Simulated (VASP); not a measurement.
# La2NCl3 (Ibam) in VASP: single point with PBEsol

Aim: the single point of La2NCl3 with PBEsol.

All numbers are computed with VASP 6.6.1; they aren't measurements. Logs are shortened: lines on timing, memory, paths and dates and some standing lists are left out, and cuts for length are marked.

## Step 1: The cell of the first run

The structure is orthorhombic, space group Ibam (No. 72). Conventional cell: a = 6.829 Å, b = 13.700 Å, c = 6.070 Å, α = 90.00°, β = 90.00°, γ = 90.00°. Within 3.1 Å of La (site symmetry m) lie 2 N at 2.34 Å and 4 Cl at 2.87 to 3.01 Å. N (site symmetry 222) has 4 La at 2.34 Å and 2 N at 3.03 Å within 3.1 Å. Cl (site symmetry 222) has 4 La at 2.97 Å and 6 Cl at 3.03 to 3.75 Å and 2 N at 3.41 Å within 3.9 Å. Within 3.8 Å of Cl (site symmetry m) lie 4 La at 2.87 to 3.34 Å and 2 N at 3.35 Å and 6 Cl at 3.47 to 3.75 Å.

## Step 2: Single point, PBEsol

INCAR reads:

```
SYSTEM = La2NCl3
ALGO = Normal
EDIFF = 1E-6
ENCUT = 520
GGA = PS
ISIF = 2
ISMEAR = -1
LASPH = .TRUE.
LCHARG = .FALSE.
LREAL = Auto
LWAVE = .FALSE.
NBANDS = 222
NELM = 80
PREC = Accurate
SIGMA = 0.01
```

KPOINTS reads:

```
k-points
0
G
  1 1 1
  0 0 0
```

POSCAR reads:

```
La2NCl3
1.0
    0.0000000000     13.7004965100      6.0696297900
    6.8292423900      0.0000000000      6.0696297900
    6.8292423900     13.7004965100      0.0000000000
La N Cl
16 8 24
Direct
    0.1363319164      0.8636680836      0.4579606492
    0.3863319164      0.1136680836      0.7079606492
    0.6363319164      0.3636680836      0.9579606492
    0.8863319164      0.6136680836      0.2079606492
    0.1136680836      0.3863319164      0.7920393508
    0.3636680836      0.6363319164      0.0420393508
    0.6136680836      0.8863319164      0.2920393508
    0.8636680836      0.1363319164      0.5420393508
    0.0420393508      0.9579606492      0.8636680836
    0.2920393508      0.2079606492      0.1136680836
    0.5420393508      0.4579606492      0.3636680836
    0.7920393508      0.7079606492      0.6136680836
    0.2079606492      0.2920393508      0.3863319164
    0.4579606492      0.5420393508      0.6363319164
    0.7079606492      0.7920393508      0.8863319164
    0.9579606492      0.0420393508      0.1363319164
    0.1250000000      0.1250000000      0.8750000000
    0.3750000000      0.3750000000      0.1250000000
    0.6250000000      0.6250000000      0.3750000000
    0.8750000000      0.8750000000      0.6250000000
    0.1250000000      0.1250000000      0.3750000000
    0.3750000000      0.3750000000      0.6250000000
    0.6250000000      0.6250000000      0.8750000000
    0.8750000000      0.8750000000      0.1250000000
    0.1250000000      0.6250000000      0.3750000000
    0.3750000000      0.8750000000      0.6250000000
    0.6250000000      0.1250000000      0.8750000000
    0.8750000000      0.3750000000      0.1250000000
    0.1250000000      0.6250000000      0.8750000000
    0.3750000000      0.8750000000      0.1250000000
    0.6250000000      0.1250000000      0.3750000000
    0.8750000000      0.3750000000      0.6250000000
    0.0573448570      0.4426551430      0.2461757925
    0.3073448570      0.6926551430      0.4961757925
    0.5573448570      0.9426551430      0.7461757925
    0.8073448570      0.1926551430      0.9961757925
    0.1926551430      0.8073448570      0.0038242075
    0.4426551430      0.0573448570      0.2538242075
    0.6926551430      0.3073448570      0.5038242075
    0.9426551430      0.5573448570      0.7538242075
    0.0038242075      0.9961757925      0.6926551430
    0.2538242075      0.2461757925      0.9426551430
    0.5038242075      0.4961757925      0.1926551430
    0.7538242075      0.7461757925      0.4426551430
    0.2461757925      0.2538242075      0.5573448570
    0.4961757925      0.5038242075      0.8073448570
    0.7461757925      0.7538242075      0.0573448570
    0.9961757925      0.0038242075      0.3073448570
```

Potentials or basis: VASP PAW PBE potentials, release 64 (La, N, Cl).

Started as:

```bash
$ cat potpaw_PBE.64/La/POTCAR potpaw_PBE.64/N/POTCAR potpaw_PBE.64/Cl/POTCAR > POTCAR
$ mpirun -np 1 vasp_gam > vasp.out
```

OUTCAR:

```text
SYSTEM = La2NCl3
   EDIFF = 1E-6
   ENCUT = 520
   GGA = PS
   ISIF = 2
   ISMEAR = -1
   LASPH = .TRUE.
   LREAL = Auto
   NELM = 80
   PREC = Accurate

 ion  position               nearest neighbor table
   1  0.136  0.864  0.458-  20 2.34  21 2.34  41 2.87  30 2.97  25 2.97  34 3.01   8 3.55
   2  0.386  0.114  0.708-  17 2.34  22 2.34  42 2.87  31 2.97  26 2.97  35 3.01   5 3.55
   3  0.636  0.364  0.958-  18 2.34  23 2.34  43 2.87  32 2.97  27 2.97  36 3.01   6 3.55
   4  0.886  0.614  0.208-  19 2.34  24 2.34  44 2.87  29 2.97  28 2.97  33 3.01   7 3.55
   5  0.114  0.386  0.792-  17 2.34  22 2.34  45 2.87  29 2.97  28 2.97  40 3.01   2 3.55
   6  0.364  0.636  0.042-  18 2.34  23 2.34  46 2.87  30 2.97  25 2.97  37 3.01   3 3.55
[... 8 lines left out ...]
  15  0.708  0.792  0.886-  20 2.34  23 2.34  40 2.87  30 2.97  27 2.97  47 3.01  12 3.55
  16  0.958  0.042  0.136-  17 2.34  24 2.34  37 2.87  31 2.97  28 2.97  48 3.01   9 3.55
  17  0.125  0.125  0.875-   2 2.34   5 2.34   9 2.34  16 2.34
  18  0.375  0.375  0.125-   3 2.34   6 2.34  10 2.34  13 2.34
  19  0.625  0.625  0.375-   4 2.34   7 2.34  11 2.34  14 2.34
  20  0.875  0.875  0.625-   1 2.34   8 2.34  12 2.34  15 2.34
  21  0.125  0.125  0.375-   1 2.34   8 2.34  10 2.34  13 2.34
  22  0.375  0.375  0.625-   2 2.34   5 2.34  11 2.34  14 2.34
[... 8 lines left out ...]
  31  0.625  0.125  0.375-   2 2.97   7 2.97  11 2.97  16 2.97
  32  0.875  0.375  0.625-   3 2.97   8 2.97  12 2.97  13 2.97
  33  0.057  0.443  0.246-  10 2.87   4 3.01
  34  0.307  0.693  0.496-  11 2.87   1 3.01
  35  0.557  0.943  0.746-  12 2.87   2 3.01
  36  0.807  0.193  0.996-   9 2.87   3 3.01
  37  0.193  0.807  0.004-  16 2.87   6 3.01
  38  0.443  0.057  0.254-  13 2.87   7 3.01
[... 8 lines left out ...]
  47  0.746  0.754  0.057-   7 2.87  15 3.01
  48  0.996  0.004  0.307-   8 2.87  16 3.01

  LATTYP: Found a face centered orthorhombic cell.
 ALAT       =    12.1392595800
 B/A-ratio  =     1.1251497416
 C/A-ratio  =     2.2572211130

  Lattice vectors:

 A1 = (   6.8292423900,  13.7004965100,   0.0000000000)
 A2 = (   0.0000000000,  13.7004965100,   6.0696297900)
 A3 = (   6.8292423900,   0.0000000000,   6.0696297900)

Analysis of symmetry for initial positions (statically):
=====================================================================
 Subroutine PRICEL returns following result:

  LATTYP: Found a body centered orthorhombic cell.
 ALAT       =     6.0696297900
 B/A-ratio  =     1.1251497416
 C/A-ratio  =     2.2572211130

  Lattice vectors:

 A1 = (   3.4146211950,   6.8502482550,  -3.0348148950)
 A2 = (  -3.4146211950,   6.8502482550,   3.0348148950)
 A3 = (   3.4146211950,  -6.8502482550,   3.0348148950)

   4 primitive cells build up your supercell.

 Routine SETGRP: Setting up the symmetry group for a
 face centered orthorhombic supercell.

 Subroutine GETGRP returns: Found  8 space group operations
 (whereof  4 operations were pure point group operations)
 out of a pool of  8 trial point group operations.

The static configuration has the point symmetry C_2h.
 The point group associated with its full space group is D_2h.

Analysis of symmetry for dynamics (positions and initial velocities):
=====================================================================
 Subroutine PRICEL returns following result:

  LATTYP: Found a body centered orthorhombic cell.
 ALAT       =     6.0696297900
 B/A-ratio  =     1.1251497416
 C/A-ratio  =     2.2572211130

  Lattice vectors:

 A1 = (   3.4146211950,   6.8502482550,  -3.0348148950)
 A2 = (  -3.4146211950,   6.8502482550,   3.0348148950)
 A3 = (   3.4146211950,  -6.8502482550,   3.0348148950)

   4 primitive cells build up your supercell.

 Routine SETGRP: Setting up the symmetry group for a
 face centered orthorhombic supercell.

 Subroutine GETGRP returns: Found  8 space group operations
 (whereof  4 operations were pure point group operations)
 out of a pool of  8 trial point group operations.

The dynamic configuration has the point symmetry C_2h.
 The point group associated with its full space group is D_2h.

 Subroutine INISYM returns: Found  8 space group operations
 (whereof  4 operations are pure point group operations),
 and found     4 'primitive' translations

----------------------------------------------------------------------------------------

                                     Primitive cell

  volume of cell :     283.9495

  direct lattice vectors                    reciprocal lattice vectors
     3.414621195  6.850248255 -3.034814895     0.146429127  0.072990055 -0.000000000
    -3.414621195  6.850248255  3.034814895     0.000000000  0.072990055  0.164754694
     3.414621195 -6.850248255  3.034814895     0.146429127  0.000000000  0.164754694

  length of vectors
     8.233810813  8.233810813  8.233810813     0.163612461  0.180198939  0.220421411

  position of ions in fractional coordinates (direct lattice)
     0.915921298  0.594292566  0.321628733
     0.084078702  0.405707434  0.678371267
     0.727336167  0.905707434  0.821628733
     0.272663833  0.094292566  0.178371267
     1.000000000  0.250000000  0.250000000
     0.000000000  0.750000000  0.750000000
     0.500000000  0.250000000  0.750000000
     0.500000000  0.750000000  0.250000000
     0.992351585  0.803520649  0.188830935
     0.007648415  0.196479351  0.811169064
     0.385310286  0.696479351  0.688830935
     0.614689714  0.303520649  0.311169064

  ion indices of the primitive-cell ions
   primitive index   ion index
                 1           1
                 2           8
                 3          12
                 4          16
                 5          20
                 6          21
                 7          25
                 8          30
                 9          34
                10          38
                11          41
                12          48

----------------------------------------------------------------------------------------

 KPOINTS: k-points

Automatic generation of k-mesh.
 Grid dimensions read from file:
 generate k-points for:    1    1    1

 Generating k-lattice:

  Cartesian coordinates                     Fractional coordinates (reciprocal lattice)
    -0.073214563  0.036495028  0.082377347     1.000000000  0.000000000  0.000000000
     0.073214563 -0.036495028  0.082377347     0.000000000  1.000000000 -0.000000000
     0.073214563  0.036495028 -0.082377347     0.000000000 -0.000000000  1.000000000

  Length of vectors
     0.116096023  0.116096023  0.116096023

  Shift w.r.t. Gamma in fractional coordinates (k-lattice)
     0.000000000  0.000000000  0.000000000

 Subroutine IBZKPT returns following result:
 ===========================================

 Found      1 irreducible k-points:

 Following reciprocal coordinates:
            Coordinates               Weight
  0.000000  0.000000  0.000000      1.000000
   k-points           NKPTS =      1   k-points in BZ     NKDIM =      1   number of bands    NBANDS=    222
   number of dos      NEDOS =    301   number of ions     NIONS =     48
   total plane-waves  NPLWV = 940800
   dimension x,y,z NGX =   112 NGY =   70 NGZ =  120
   dimension x,y,z NGXF=   224 NGYF=  140 NGZF=  240
   ions per type =              16   8  24
   NGX,Y,Z   is equivalent  to a cutoff of  12.43, 12.74, 13.03 a.u.
   NGXF,Y,Z  is equivalent  to a cutoff of  24.85, 25.47, 26.06 a.u.
 SYSTEM =  La2NCl3
   PREC   = accura    normal or accurate (medium, high low for compatibility)
   ISTART =      0    job   : 0-new  1-cont  2-samecut
   ICHARG =      2    charge: 1-file 2-atom 10-const
   ISPIN  =      1    spin polarized calculation?
   LNONCOLLINEAR =      F non collinear calculations
   LSORBIT =      F    spin-orbit coupling
   LASPH  =      T    aspherical Exc in radial PAW
   ENCUT  =  520.0 eV  38.22 Ry    6.18 a.u.  27.86 16.99 28.46*2*pi/ulx,y,z
   NELM   =     80;   NELMIN=  2; NELMDL= -5     # of ELM steps
   EDIFF  = 0.1E-05   stopping-criterion for ELM
   LREAL  =      T    real-space projection
   EDIFFG = 0.1E-04   stopping-criterion for IOM
   NSW    =      0    number of steps for IOM
   IBRION =     -1    ionic relax: 0-MD 1-quasi-New 2-CG
   NFREE  =      0    steps in history (QN), initial steepest desc. (CG)
   ISIF   =      2    stress and relaxation
   ISYM   =      2    0-nonsym 1-usesym 2-fastsym
   POTIM  = 0.5000    time-step for ionic-motion
   TEBEG  =    0.0;   TEEND  =   0.0 temperature during run
   PSTRESS=    0.0 pullay stress
   NELECT =     384.0000    total number of electrons
   NUPDOWN=      -1.0000    fix difference up-down
   EMIN   =  10.00;   EMAX   =-10.00  energy-range for DOS
   EFERMI =   0.00;   METHOD = LEGACY
   ISMEAR =    -1;   SIGMA  =   0.01  broadening in eV -4-tet -1-fermi 0-gaus
   EFERMI_NEDOS =   21; number of points for ismear=-14 and -15
   IALGO  =     38    algorithm
   IMIX   =      4    mixing-type and parameters
     AMIX     =   0.40;   BMIX     =  1.00
     AMIX_MAG =   1.60;   BMIX_MAG =  1.00
  volume/ion in A,a.u.               =      23.66       159.68
  Fermi-wavevector in a.u.,A,eV,Ry     =   1.140473  2.155181 17.696798  1.300678
  Thomas-Fermi vector in A             =   2.277175
   LORBIT       =      0    0 simple, 1 ext, 2 COOP (PROOUT), +10 PAW based schemes
   GGA     = PS    functional components
   LHFCALC =     F    Hartree Fock is set to
   AEXX    =    0.0000 exact exchange contribution
   IVDW    =     0    specifies the selected vdW correction
   LEPSILON=     F    determine dielectric tensor
   LRPA    =     F    only Hartree local field effects (RPA)
 non-spin polarized calculation
  energy-cutoff  :      520.00
  volume of cell :     1135.80
 maximum number of plane-waves:     15267
 NGX is ok and might be reduce to   112
   NGX = 55   NGY = 33   NGZ = 57

 number of electron     384.0000017 magnetization

 Free energy of the ion-electron system (eV)
  ---------------------------------------------------
  ext. energy  EPLUGINS =         0.00000000
  ---------------------------------------------------
  free energy    TOTEN  =      -309.46557034 eV

  energy without entropy =     -309.46557034  energy(sigma->0) =     -309.46557034

 E-fermi :   4.7257     XC(G=0):  -9.5291

 val. band max:        4.4754552787   @ k =   0.0000   0.0000   0.0000
 cond. band min:       7.8084944944   @ k =   0.0000   0.0000   0.0000
 fundamental gap:      3.3330392157
 Fermi energy:         4.7257222058

 k-point     1 :       0.0000    0.0000    0.0000
  band No.  band energies     occupation
      1     -26.2359      2.00000
      2     -26.2331      2.00000
      3     -26.1758      2.00000
      4     -26.1758      2.00000
      5     -26.1758      2.00000
      6     -26.1758      2.00000
[... 196 lines left out ...]
    203       8.3714      0.00000
    204       8.3714      0.00000
 [bands above 204 left out]

------------------------ aborting loop because EDIFF is reached ----------------------------------------

  FORCE on cell =-STRESS in cart. coord.  units (eV):
  Direction    XX          YY          ZZ          XY          YZ          ZX
  --------------------------------------------------------------------------------------
  -------------------------------------------------------------------------------------
  Total        4.3154051     -1.3774957      3.2506230      0.0000000      0.0000000      0.0000000
  in kB        6.0873899     -1.9431207      4.5853887      0.0000000      0.0000000      0.0000000
  external PRESSURE =       2.9098859 kB  Pullay stress =       0.0000000 kB

 VOLUME and BASIS-vectors are now :
 -----------------------------------------------------------------------------
  energy-cutoff  :      520.00
  volume of cell :     1135.80
      direct lattice vectors                 reciprocal lattice vectors
     0.000000000 13.700496510  6.069629790    -0.073214563  0.036495028  0.082377347
     6.829242390  0.000000000  6.069629790     0.073214563 -0.036495028  0.082377347
     6.829242390 13.700496510  0.000000000     0.073214563  0.036495028 -0.082377347

 POSITION                                       TOTAL-FORCE (eV/Angst)
 -----------------------------------------------------------------------------------
      9.02572      8.14210      6.06963         0.012249     -0.007938     -0.000000
      5.61110     14.99235      3.03481         0.012249     -0.007938     -0.000000
      9.02572     21.84260      6.06963         0.012249     -0.007938     -0.000000
      5.61110     14.99235      9.10444         0.012249     -0.007938     -0.000000
      8.04738     12.40864      3.03481        -0.012249      0.007938     -0.000000
      4.63276      5.55839      6.06963        -0.012249      0.007938     -0.000000
[... 40 lines left out ...]
      5.53967     11.00863      9.10444         0.003365     -0.005297     -0.000000
      2.12505     17.85888      6.06963         0.003365     -0.005297     -0.000000
 -----------------------------------------------------------------------------------
    total drift:                                0.000000      0.000000     -0.000000

  FREE ENERGIE OF THE ION-ELECTRON SYSTEM (eV)
  ---------------------------------------------------
  free  energy   TOTEN  =      -309.4655703394 eV

  energy  without entropy=     -309.4655703394  energy(sigma->0) =     -309.46557034
```

It took 21 min on 1 thread of Intel Xeon Platinum 8488C (Sapphire Rapids), shared host; peak memory 1.7 GiB.

What came out:

```
Free energy            : -309.4656 eV
Pressure               : 0.3 GPa
Largest force          : 0.015 eV/Å
Band gap on the k mesh : 3.33 eV
```

Forces on the atoms (eV/Å):
```
La   0.012 -0.008  0.000
La   0.012 -0.008  0.000
La   0.012 -0.008  0.000
La   0.012 -0.008  0.000
La  -0.012  0.008  0.000
La  -0.012  0.008  0.000
La  -0.012  0.008  0.000
La  -0.012  0.008  0.000
La   0.012  0.008  0.000
La   0.012  0.008  0.000
La   0.012  0.008  0.000
La   0.012  0.008  0.000
La  -0.012 -0.008  0.000
La  -0.012 -0.008  0.000
La  -0.012 -0.008  0.000
La  -0.012 -0.008  0.000
N    0.000  0.000  0.000
N    0.000  0.000  0.000
N    0.000  0.000  0.000
N    0.000  0.000  0.000
N    0.000  0.000  0.000
N    0.000  0.000  0.000
N    0.000  0.000  0.000
N    0.000  0.000  0.000
Cl   0.000  0.000  0.000
Cl   0.000  0.000  0.000
Cl   0.000  0.000  0.000
Cl   0.000  0.000  0.000
Cl   0.000  0.000  0.000
Cl   0.000  0.000  0.000
Cl   0.000  0.000  0.000
Cl   0.000  0.000  0.000
Cl  -0.003 -0.005  0.000
Cl  -0.003 -0.005  0.000
Cl  -0.003 -0.005  0.000
Cl  -0.003 -0.005  0.000
Cl   0.003  0.005  0.000
Cl   0.003  0.005  0.000
Cl   0.003  0.005  0.000
Cl   0.003  0.005  0.000
Cl  -0.003  0.005  0.000
Cl  -0.003  0.005  0.000
Cl  -0.003  0.005  0.000
Cl  -0.003  0.005  0.000
Cl   0.003 -0.005  0.000
Cl   0.003 -0.005  0.000
Cl   0.003 -0.005  0.000
Cl   0.003 -0.005  0.000
```

Levels at points of the mesh, in eV from the valence-band top:
```tsv
k point	band 190	band 191	band 192	band 193	band 194	band 195
(0.00, 0.00, 0.00)	-0.13	-0.12	0.00	3.33	3.43	3.44
```

Caveat: the k points lie up to 0.73 Å⁻¹ apart; the PAW data sets were made with another functional, which shifts forces and pressure a little; spin-orbit coupling is left out, which moves the levels of the heavy elements; an odd mesh through Γ misses points on the zone boundary, where band edges can lie.
